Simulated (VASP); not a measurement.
## Mg3Ti: band structure with revTPSS+D3

Crystal: Mg3Ti.

```
Ti Mg
1.0
     3.06740    0.00000    0.00000
     0.00000    5.04957    0.00000
     0.00000    0.00000    5.47464
Ti Mg
1 3
Direct
  0.50000 0.00000 0.16729
  0.50000 0.50000 0.84596
  0.00000 0.50000 0.32300
  0.00000 0.00000 0.66375
```

The cell comes from a database or a generator and needn't be the stable form of this composition.

```
Program                : VASP 6.6.1
Task                   : band structure
Functional             : revTPSS
Dispersion             : D3
Potentials or basis    : VASP PAW PBE potentials, release 64 (Ti_pv, Mg_pv)
Cutoff                 : 520 eV
k mesh                 : 9 × 5 × 5
Occupations            : tetrahedron, uncorrected, width 0.1 eV
Spin                   : no spin polarisation
Further INCAR settings : ALGO = Normal; EDIFF = 1e-06; NBANDS = 25
```

```yaml
Pressure: -4.3 GPa
Largest_force: 0.074 eV/Å
Band_gap_along_the_path: none (metal or under the smearing width)
Dispersion_energy_per_atom: -0.341 eV
```

Forces on the atoms (eV/Å):
```
Ti   0.000  0.000  0.008
Mg   0.000  0.000  0.074
Mg   0.000  0.000 -0.019
Mg   0.000  0.000 -0.062
```

Stress tensor (GPa, compression positive):
```
-4.31  0.00  0.00
 0.00 -5.30  0.00
 0.00  0.00 -3.14
```

Levels at the corners of the path, in eV from the Fermi level:
```csv
point,band 15,band 16,band 17,band 18,band 19,band 20
Γ,-1.73,-1.25,-1.19,-0.10,0.34,1.75
X,-0.87,-0.69,-0.46,0.74,2.00,2.00
X,-0.87,-0.69,-0.46,0.74,2.00,2.00
S,-1.53,-1.01,-0.65,0.38,0.63,0.68
S,-1.53,-1.01,-0.65,0.38,0.63,0.68
Y,-1.46,-1.10,-0.81,-0.33,0.12,1.71
Y,-1.46,-1.10,-0.81,-0.33,0.12,1.71
Γ,-1.73,-1.25,-1.19,-0.10,0.34,1.75
Γ,-1.73,-1.25,-1.19,-0.10,0.34,1.75
Z,-1.24,-1.08,-0.10,0.22,0.53,1.76
Z,-1.24,-1.08,-0.10,0.22,0.53,1.76
U,-1.70,-1.33,-0.58,0.46,0.56,0.81
U,-1.70,-1.33,-0.58,0.46,0.56,0.81
R,-0.89,-0.73,-0.55,-0.47,0.11,0.21
R,-0.89,-0.73,-0.55,-0.47,0.11,0.21
T,-4.00,-3.46,-0.06,0.23,0.87,1.71
T,-4.00,-3.46,-0.06,0.23,0.87,1.71
Z,-1.24,-1.08,-0.10,0.22,0.53,1.76
Y,-1.46,-1.10,-0.81,-0.33,0.12,1.71
T,-4.00,-3.46,-0.06,0.23,0.87,1.71
U,-1.70,-1.33,-0.58,0.46,0.56,0.81
X,-0.87,-0.69,-0.46,0.74,2.00,2.00
S,-1.53,-1.01,-0.65,0.38,0.63,0.68
R,-0.89,-0.73,-0.55,-0.47,0.11,0.21
```

Wall time 9 min on 1 thread of Intel(R) Xeon(R) 6975P-C (Granite Rapids), with other jobs on the host, peak memory 0.3 GiB.

Caveat: the PAW data sets were made with another functional, which shifts forces and pressure a little; pairwise dispersion overbinds metals, which lowers pressure and volume.
